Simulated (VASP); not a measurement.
# GaAs: relaxation of the cell

GaAs, F-43m (no. 216), 2 atoms in the cell. LDA; PAW potentials As, Ga_d (LDA set).

## Input

INCAR.step1:
```
PREC     = Accurate       # precision mode
ENCUT    = 510            # plane-wave cutoff, eV
EDIFF    = 1E-8           # SCF threshold, eV
ISMEAR   = 0              # smearing method
SIGMA    = 0.02           # smearing width, eV
LREAL    = F              # projectors in reciprocal space
LASPH    = T              # aspherical terms in the spheres
ALGO     = Normal         # electronic algorithm
NELM     = 120            # most SCF steps
LWAVE    = F              # write WAVECAR
LCHARG   = F              # write CHGCAR
GGA      = CA             # functional
IBRION   = 2              # ionic algorithm
ISIF     = 3              # what is computed and relaxed
NSW      = 60             # ionic steps
EDIFFG   = -0.005         # ionic threshold
KPAR     = 8             
```

INCAR.step2, as INCAR.step1 but for:
```
- IBRION = 2
- EDIFFG = -0.005
+ IBRION = 1
+ EDIFFG = -0.001
```

KPOINTS:
```
k-points
0
Gamma
  10 10 10
```

POSCAR.step1:
```
GaAs
1.0
    0.0000000000      2.8268500000      2.8268500000
    2.8268500000      0.0000000000      2.8268500000
    2.8268500000      2.8268500000      0.0000000000
As Ga
1 1
Direct
    0.7500000000      0.7500000000      0.7500000000
    0.0000000000      0.0000000000      0.0000000000
```

Commands (each step's output is kept before the next begins):
```
cat potpaw_LDA.64/As/POTCAR potpaw_LDA.64/Ga_d/POTCAR > POTCAR
cp INCAR.step1 INCAR
cp POSCAR.step1 POSCAR
mpirun -np 8 vasp_std > vasp.out
cp CONTCAR POSCAR
cp INCAR.step2 INCAR
mpirun -np 8 vasp_std > vasp.out
```

## Result

- Volume (A^3): 44.163
- Pressure left (GPa): 0.00
- Ionic steps: 4
- SCF steps in all: 43

Ionic steps (each pass sets up its plane waves anew for its first cell):

| Pass | Step | Energy (eV) | Volume (A^3/atom) | Pressure (GPa) | SCF steps |
|---|---|---|---|---|---|
| 1 | 1 | -9.63602 | 22.5896 | -1.60 | 13 |
| 1 | 2 | -9.64015 | 21.8585 | 0.77 | 9 |
| 1 | 3 | -9.64122 | 22.0815 | 0.00 | 8 |
| 2 | 4 | -9.64118 | 22.0815 | 0.00 | 13 |

The volume after each pass is 22.0815, 22.0815 A^3/atom.

VASP 6.6.1 took 15 s on 8 cores (Intel Xeon 6975P-C (Granite Rapids)), a shared host.
